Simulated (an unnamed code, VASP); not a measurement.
**Cross-check of HfO2 between VASP and the unnamed code**

One calculation is typed for both programs; each brings its own data sets and cutoff. How far apart do they land? The cell is taken from a series of VASP runs on this material, whose earlier steps may have relaxed, scaled or displaced it; both programs get it as it stands.

Calculated with the unnamed code; plane waves, with VASP 6.6.1 beside it; relaxation of cell and atoms at PBEsol.

## (1) The structure

Symmetry: Fm-3m, No. 225, cubic system. Conventional cell: a = 5.019 Å, b = 5.019 Å, c = 5.019 Å, α = 90.00°, β = 90.00°, γ = 90.00°. Nearest to Hf lie 8 O at 2.17 Å. Nearest to O lie 4 Hf at 2.17 Å. Farther neighbours and most contacts between anions are not listed.

Coordinates:

```cif
data_structure
_symmetry_space_group_name_H-M 'Fm-3m'
_symmetry_Int_Tables_number 225
_cell_length_a 5.0190
_cell_length_b 5.0190
_cell_length_c 5.0190
_cell_angle_alpha 90.000
_cell_angle_beta 90.000
_cell_angle_gamma 90.000
_cell_volume 126.43
loop_
_atom_site_label
_atom_site_type_symbol
_atom_site_symmetry_multiplicity
_atom_site_Wyckoff_symbol
_atom_site_fract_x
_atom_site_fract_y
_atom_site_fract_z
_atom_site_occupancy
Hf1 Hf 4 a 0.00000 0.00000 0.00000 1
O1 O 8 c 0.25000 0.25000 0.75000 1
```

## (2) the unnamed code: relaxation of cell and atoms, PBEsol

The unnamed code runs on its default PAW (the set named soft_2) files.

The relaxed volume is the usual yardstick between codes: its relative difference is about their pressure difference at one cell divided by the bulk modulus.

Input file input.yaml:

```yaml
crystal:
  lattice:
    - [0.0, 2.509510951, 2.509510951]
    - [2.509510951, 0.0, 2.509510951]
    - [2.509510951, 2.509510951, 0.0]
  atoms:
    - { symbol: Hf, position: [0.0, 0.0, 0.0] }
    - { symbol: O, position: [0.75, 0.75, 0.75] }
    - { symbol: O, position: [0.25, 0.25, 0.25] }
hamiltonian:
  xc: pbesol
  pseudopotentials: { kind: paw }
kpoints:
  mp_grid: { grid: [8, 8, 8] }
scf:
  occupations: { method: gaussian, width: 0.03 }
relax:
  f_tol: 0.01
  max_steps: 60
  cell: { stress_tol: 0.05 }
output:
  forces: true
  stress: true
```

Started as:

```bash
$ dft run input.yaml --threads 4 --pin off --max-ram 9216MiB --backend cpu --events-out ev --progress --plain --runs-dir out
```

Numbers of over 12 decimals in the logs are rounded to 6 here.

The log of the run:

```text
Engine: dft, aarch64-unknown-linux-gnu
Pseudopotentials: kind: paw
Pseudopotential: Hf, paw, valence charge 26, recommended cutoff 420 eV (normal), Hf.paw
Pseudopotential: O, paw, valence charge 6, recommended cutoff 420 eV (normal), O.paw
Functional definition: PBEsol
  exchange = pbesol_x
  correlation = pbesol_c
Crystal: 3 atoms, lattice volume = 31.608 Å³
Basis set: ecut = 420 eV, 609 PW (Γ), exchange–correlation on 48×48×48 points (8 copies of the dense FFT grid, shifted against one another)
Bands: 23, of which v1, the nominal top of the filled ones, is band 19 counted from 1 (18 counted from 0)
Symmetry: 48 space group operations
Space group: Fm-3m (ITA 225), of the structure as read, at distance tolerance 3.2e-5 Å
k-points: 29 of 512
Non-local potential: Hf, projectors of the file, l = 0: 3, l = 1: 2, l = 2: 2, l = 3: 3
Non-local potential: O, projectors of the file, l = 0: 2, l = 1: 2, l = 2: 1
PAW form: soft (Blöchl's): semilocal exchange-correlation on the pseudo side does not see the compensation charge
PAW frozen core: Hf, regenerated for the run's functional, and the local potential with it (the file was generated under x = pbe(κ = 0.804, μ = 0.219515), c = pbe(β = 0.066725))
PAW frozen core: O, regenerated for the run's functional, and the local potential with it (the file was generated under x = pbe(κ = 0.804, μ = 0.219515), c = pbe(β = 0.066725))
PAW one-centre angular grid: Hf, 590 points (default); XC on 64 Gauss nodes
PAW one-centre angular grid: O, 110 points (default); XC on 64 Gauss nodes
Initial density: superposition of atomic densities (neutral atoms: chi_scale 0, normalization atom), corrected by the library's trained network
Initial wavefunctions: pseudopotential atomic-orbital guess
Functional: x = pbesol(κ = 0.804, μ = 0.123457), c = pbesol(β = 0.046)
SCF iter   1: F=—  HF=-16725.086357 eV  |F-HF|=—  |Δ(HF+E_count)|=         —  Δρ=1.71e-2  dr2=7.16e-2  ethr=1.77e-3  ⟨swp⟩=5.0  Hψ=2488  notcnv=0
preconditioner: auto → none  [insulator: Δε(μ)=3.527 eV  Ē_g=18.273 eV  σ=0.030 eV  W_gap=1.00  n_scr=14 (ndim 8)  ℏωp=39.6 eV  f_vac=0.061  D(μ)=0.00/eV (n_scr^D=0)  ε∞_Penn≈5.7]
SCF iter   2: F=—  HF=-16725.074838 eV  |F-HF|=—  |Δ(HF+E_count)|=   1.15e-2  Δρ=1.00e-2  dr2=2.56e-2  ethr=1.89e-4  ⟨swp⟩=2.0  Hψ=1448  notcnv=0
SCF iter   3: F=—  HF=-16725.067780 eV  |F-HF|=—  |Δ(HF+E_count)|=   7.06e-3  Δρ=1.36e-3  dr2=2.36e-4  ethr=6.74e-5  ⟨swp⟩=2.0  Hψ=1182  notcnv=0
SCF iter   4: F=—  HF=-16725.067870 eV  |F-HF|=—  |Δ(HF+E_count)|=   9.02e-5  Δρ=5.43e-4  dr2=2.82e-5  ethr=6.22e-7  ⟨swp⟩=2.6  Hψ=1207  notcnv=0
SCF iter   5: F=—  HF=-16725.067860 eV  |F-HF|=—  |Δ(HF+E_count)|=   1.01e-5  Δρ=1.19e-4  dr2=1.37e-6  ethr=7.41e-8  ⟨swp⟩=2.6  Hψ=1223  notcnv=0
SCF iter   6: F=-16725.067862 eV  HF=-16725.067862 eV  |F-HF|=3.08e-9  |Δ(HF+E_count)|=   1.79e-6  Δρ=7.71e-6  dr2=8.46e-9  ethr=2.63e-10  ⟨swp⟩=4.9  Hψ=2702  notcnv=0
SCF 1 converged in 6 iterations: F = -16725.067862 eV  dr2 = 8.46e-9
  greatest PAW one-centre occupation: 0.999 electrons in one spin orbital (limit 2), on the Hf atom at site 0 (counted from 0), in its partial waves of l = 3
relax step   1: F+E_penalty+E_count = -16725.06786210 eV  Δ(F+E_penalty+E_count) = +0.000e0 eV  max|allowed force component| = 3.469e-18 eV/Å  Δτ_max = 0.0000 Å  P = +4.025 GPa  Ω = 31.608 Å³  (6 SCF iters, dr2 threshold 1.00e-7 eV, accepted)
[...]
relax step   2: F+E_penalty+E_count = -16725.07021304 eV  Δ(F+E_penalty+E_count) = -2.351e-3 eV  max|allowed force component| = 1.927e-17 eV/Å  Δτ_max = 0.0000 Å  P = -0.621 GPa  Ω = 32.132 Å³  energy of the carried Pulay correction = -3.112e-3 eV  (6 SCF iters, dr2 threshold 3.00e-7 eV, accepted)
[...]
relax step   3: F+E_penalty+E_count = -16725.07077235 eV  Δ(F+E_penalty+E_count) = -5.593e-4 eV  max|allowed force component| = 2.294e-17 eV/Å  Δτ_max = 0.0000 Å  P = -0.011 GPa  Ω = 32.061 Å³  energy of the carried Pulay correction = -2.693e-3 eV  (4 SCF iters, dr2 threshold 3.00e-7 eV, accepted)
[...]
relax step   4: F+E_penalty+E_count = -16725.07336722 eV  Δ(F+E_penalty+E_count) = -2.595e-3 eV  max|allowed force component| = 2.236e-17 eV/Å  Δτ_max = 0.0000 Å  P = +0.143 GPa  Ω = 32.061 Å³  stress off target by 1.43e-1 GPa  SCF on the basis re-selected at this cell (its energy is not comparable with the rows above)  (6 SCF iters)
[...]
relax step   5: F+E_penalty+E_count = -16725.07327443 eV  Δ(F+E_penalty+E_count) = +9.279e-5 eV  max|allowed force component| = 8.866e-18 eV/Å  Δτ_max = 0.0000 Å  P = +0.003 GPa  Ω = 32.077 Å³  energy of the carried Pulay correction = -1.004e-4 eV  (4 SCF iters, dr2 threshold 5.13e-8 eV, accepted)
[...]
relax step   6: F+E_penalty+E_count = -16725.07327443 eV  Δ(F+E_penalty+E_count) = -1.921e-9 eV  max|allowed force component| = 1.118e-17 eV/Å  Δτ_max = 0.0000 Å  P = +0.006 GPa  Ω = 32.077 Å³  stress off target by 5.77e-3 GPa  SCF on the basis re-selected at this cell (its energy is not comparable with the rows above)  (5 SCF iters)
basis re-selected at this cell: Δ(F+E_penalty+E_count) = -1.921e-9 eV, ΔP = +0.003 GPa vs the last step (what re-selecting the basis moved, of the pressure what is left beyond the Pulay correction that the steps carried, after the strain that the cell walked since its last selection, with what the two solves' SCF thresholds leave and, on support functions, any second-order correction that the steps lacked; it is no m [...]
SCF converged after 5 iterations
Free energy (F): -16725.073274 eV
Harris-Foulkes:  -16725.073274 eV  (|F-HF|=0.00e0)
Internal energy: -16725.073274 eV  (E = F + TS)
E sigma→0 (E₀):  -16725.073274 eV
Fermi energy:    18.071656 eV
--- Per-component energies (eV) ---
  E_band       = 61.711179
  E_kinetic    = 771.868906
  E_local      = -5694.224433  (includes V_loc(G=0)·N_el)
  E_nonlocal   = -1140.844013
  E_hartree    = 2613.386183
  E_xc         = -443.744312
  E_vxc        = -453.550334  (∫ρ·V_xc dr)
  E_paw        = -7111.020383  (= ΣΔE_a)
  E_vpaw       = 1351.683625  (= ΣTr[D̂ρ^β])
  E_aug_tail   = 0.004965  (compensation charges beyond the density's cutoff)
  E_ewald      = -5721.821857
  E_core_change = 1.321667  (= ΣΔE_core)
  E_smearing   = -0.000000  (= −TS)
  E_closure    = 0.000000  (closes the sum)
  Σ components = -16725.073274   (vs F -16725.073274, Δ=0.00e0)
--- Forces (eV/Å), atoms counted from 1 ---
  atom   1  Hf    -0.00000000     0.00000000    -0.00000000
  atom   2  O      0.00000000    -0.00000000    -0.00000000
  atom   3  O     -0.00000000     0.00000000     0.00000000
  max |Σ_I F_I| component: 2.31e-18 eV/Å
--- Stress (GPa, compression-positive) ---
        0.005774      -0.000000      -0.000000
       -0.000000       0.005774       0.000000
       -0.000000      -0.000000       0.005774
  P = ⅓ Tr σ = 0.0058 GPa (0.058 kbar)
--- Relaxed structure (4 steps of the walk, 4 accepted, 2 SCFs on fresh bases) ---
  F+E_penalty+E_count = -16725.07327443 eV   max|allowed force component| = 1.118e-17 eV/Å   (the final SCF, on the basis selected at the relaxed cell)
  cell:  # Å, volume = 32.0773 Å³
    - [0, 2.521870, 2.521870]
    - [2.521870, 0, 2.521870]
    - [2.521870, 2.521870, 0]
  atoms:
    - { symbol: Hf, position: [0, 0, 0] }
    - { symbol: O, position: [0.75, 0.75, 0.75] }
    - { symbol: O, position: [0.25, 0.25, 0.25] }
```

The job ended after 2 s (4 threads of Arm Neoverse V2, shared host; peak memory 0.32 GiB; 6 s of CPU time).

## (3) VASP: relaxation of cell and atoms, PBEsol

The same cell, functional, mesh and smearing now go to VASP, with its own data sets and cutoff.

Lines of VASP's logs that name or quote its potential files are left out.

Input file INCAR:

```
SYSTEM = HfO2
PREC = Accurate
ENCUT = 560
EDIFF = 1E-07
NELM = 100
ISMEAR = 0
SIGMA = 0.03
LREAL = .FALSE.
ALGO = Normal
GGA = PS
NBANDS = 17
LASPH = .TRUE.
LORBIT = 11
LWAVE = .FALSE.
LCHARG = .FALSE.
KPAR = 4
IBRION = 2
NSW = 50
ISIF = 3
EDIFFG = -0.002
```

Input file POSCAR:

```
HfO2
1.0
    0.0000000000      2.5095109510      2.5095109510
    2.5095109510      0.0000000000      2.5095109510
    2.5095109510      2.5095109510      0.0000000000
Hf O
1 2
Direct
    0.0000000000      0.0000000000      0.0000000000
    0.7500000000      0.7500000000      0.7500000000
    0.2500000000      0.2500000000      0.2500000000
```

Input file KPOINTS:

```
Automatic mesh
0
Gamma
8 8 8
0 0 0
```

Potentials, in the order of the species: Hf_pv and O (PBE family, release 64).

Started as:

```bash
$ mpirun -np 4 vasp_std
```

The log of the run:

```text
[banner, memory and clock lines left out]
running    4 mpi-ranks, on    1 nodes
 distrk:  each k-point on    1 cores,    4 groups
 distr:  one band on    1 cores,    1 groups

 POSCAR found type information on POSCAR HfO
 POSCAR found :  2 types and       3 ions
|                                                                             |
|               ----> ADVICE to this user running VASP <----                  |
|                                                                             |
|     You enforced a specific xc type in the INCAR file but a different       |
|     [... a line on the potential file left out ...]
|     I HOPE YOU KNOW WHAT YOU ARE DOING!                                     |
|                                                                             |

 LDA part: xc-table for (Slater+PW92), standard interpolation
 POSCAR, INCAR and KPOINTS ok, starting setup
 FFT: planning ... GRIDC
 FFT: planning ... GRID_SOFT
 FFT: planning ... GRID
 WAVECAR not read
 entering main loop
       N       E                     dE             d eps       ncg     rms          rms(c)
DAV:   1     0.911893556911E+02    0.91189E+02   -0.13257E+04   994   0.136E+03
DAV:   2    -0.332711385621E+02   -0.12446E+03   -0.12085E+03  1319   0.306E+02
DAV:   3    -0.368274292051E+02   -0.35563E+01   -0.35457E+01  1131   0.462E+01
DAV:   4    -0.368480757174E+02   -0.20647E-01   -0.20641E-01  1300   0.385E+00
DAV:   5    -0.368481958310E+02   -0.12011E-03   -0.12010E-03  1158   0.275E-01    0.524E+01
DAV:   6    -0.318018998487E+02    0.50463E+01   -0.20344E+01  1016   0.325E+01    0.442E+01
DAV:   7    -0.316835350681E+02    0.11836E+00   -0.66085E-01  1133   0.703E+00    0.292E+01
DAV:   8    -0.316533430797E+02    0.30192E-01   -0.20374E-01  1017   0.438E+00    0.753E+00
DAV:   9    -0.316388150292E+02    0.14528E-01   -0.43883E-02  1035   0.184E+00    0.243E+00
DAV:  10    -0.316386942688E+02    0.12076E-03   -0.28669E-03  1167   0.422E-01    0.117E-01
DAV:  11    -0.316386879199E+02    0.63489E-05   -0.14803E-04  1160   0.103E-01    0.148E-01
DAV:  12    -0.316386915126E+02   -0.35927E-05   -0.22389E-05  1109   0.349E-02    0.303E-02
DAV:  13    -0.316386919513E+02   -0.43868E-06   -0.73135E-07  1218   0.731E-03    0.786E-03
DAV:  14    -0.316386920199E+02   -0.68657E-07   -0.37875E-08   790   0.161E-03
   1 F= -.31638692E+02 E0= -.31638692E+02  d E =-.316387E+02
 curvature:   0.00 expect dE= 0.000E+00 dE for cont linesearch  0.000E+00
 trial: gam= 0.00000 g(F)=  0.528E-47 g(S)=  0.254E-04 ort = 0.000E+00 (trialstep = 0.100E+01)
 search vector abs. value=  0.254E-04
 bond charge predicted
       N       E                     dE             d eps       ncg     rms          rms(c)
DAV:   1    -0.316388167738E+02   -0.12482E-03   -0.31923E-03  1022   0.497E-01    0.185E-01
DAV:   2    -0.316387065228E+02    0.11025E-03   -0.45197E-04  1016   0.152E-01    0.592E-02
DAV:   3    -0.316386892319E+02    0.17291E-04   -0.24415E-05  1015   0.416E-02    0.373E-02
DAV:   4    -0.316386850447E+02    0.41871E-05   -0.13639E-05  1073   0.292E-02    0.271E-02
DAV:   5    -0.316386854471E+02   -0.40241E-06   -0.31036E-07  1207   0.450E-03    0.426E-02
DAV:   6    -0.316386844726E+02    0.97454E-06   -0.54190E-07  1102   0.501E-03    0.166E-03
DAV:   7    -0.316386844721E+02    0.50863E-09   -0.18203E-08   529   0.121E-03
   2 F= -.31638684E+02 E0= -.31638684E+02  d E =0.754786E-05
 trial-energy change:    0.000008  1 .order    0.000007   -0.000025    0.000039
 step:   0.3779(harm=  0.3943)  dis= 0.00000  next Energy=   -31.638697 (dE=-0.475E-05)
 bond charge predicted
       N       E                     dE             d eps       ncg     rms          rms(c)
DAV:   1    -0.316387469381E+02   -0.62466E-04   -0.12368E-03  1028   0.309E-01    0.115E-01
DAV:   2    -0.316387045435E+02    0.42395E-04   -0.17415E-04  1012   0.946E-02    0.366E-02
DAV:   3    -0.316386978623E+02    0.66812E-05   -0.93747E-06  1021   0.258E-02    0.230E-02
DAV:   4    -0.316386965247E+02    0.13375E-05   -0.52522E-06  1071   0.181E-02    0.168E-02
DAV:   5    -0.316386964206E+02    0.10415E-06   -0.11472E-07   852   0.280E-03    0.262E-02
DAV:   6    -0.316386968250E+02   -0.40444E-06   -0.20292E-07   872   0.307E-03    0.119E-03
DAV:   7    -0.316386968265E+02   -0.15048E-08   -0.97675E-09   499   0.854E-04
   3 F= -.31638697E+02 E0= -.31638697E+02  d E =-.480660E-05
 curvature:  -0.20 expect dE=-0.320E-08 dE for cont linesearch -0.320E-08
 trial: gam=-0.02466 g(F)=  0.640E-47 g(S)=  0.162E-07 ort = 0.642E-06 (trialstep = 0.876E+00)
 search vector abs. value=  0.110E-09
 reached required accuracy - stopping structural energy minimisation
```

[end of part 1 of 2]

[Lines on the potential files, build, host, timing and source positions are cut from VASP's logs without a mark.]

[Logs are printed without paths, hosts, clocks, repeated set-up lines and the standing remarks that a program may print on its own settings, such as how far it seeks lower states.]

[Hosts, paths, dates, database ids (printed as entryN), source tags and the programs' standing remarks are cut or masked in the printed files.]
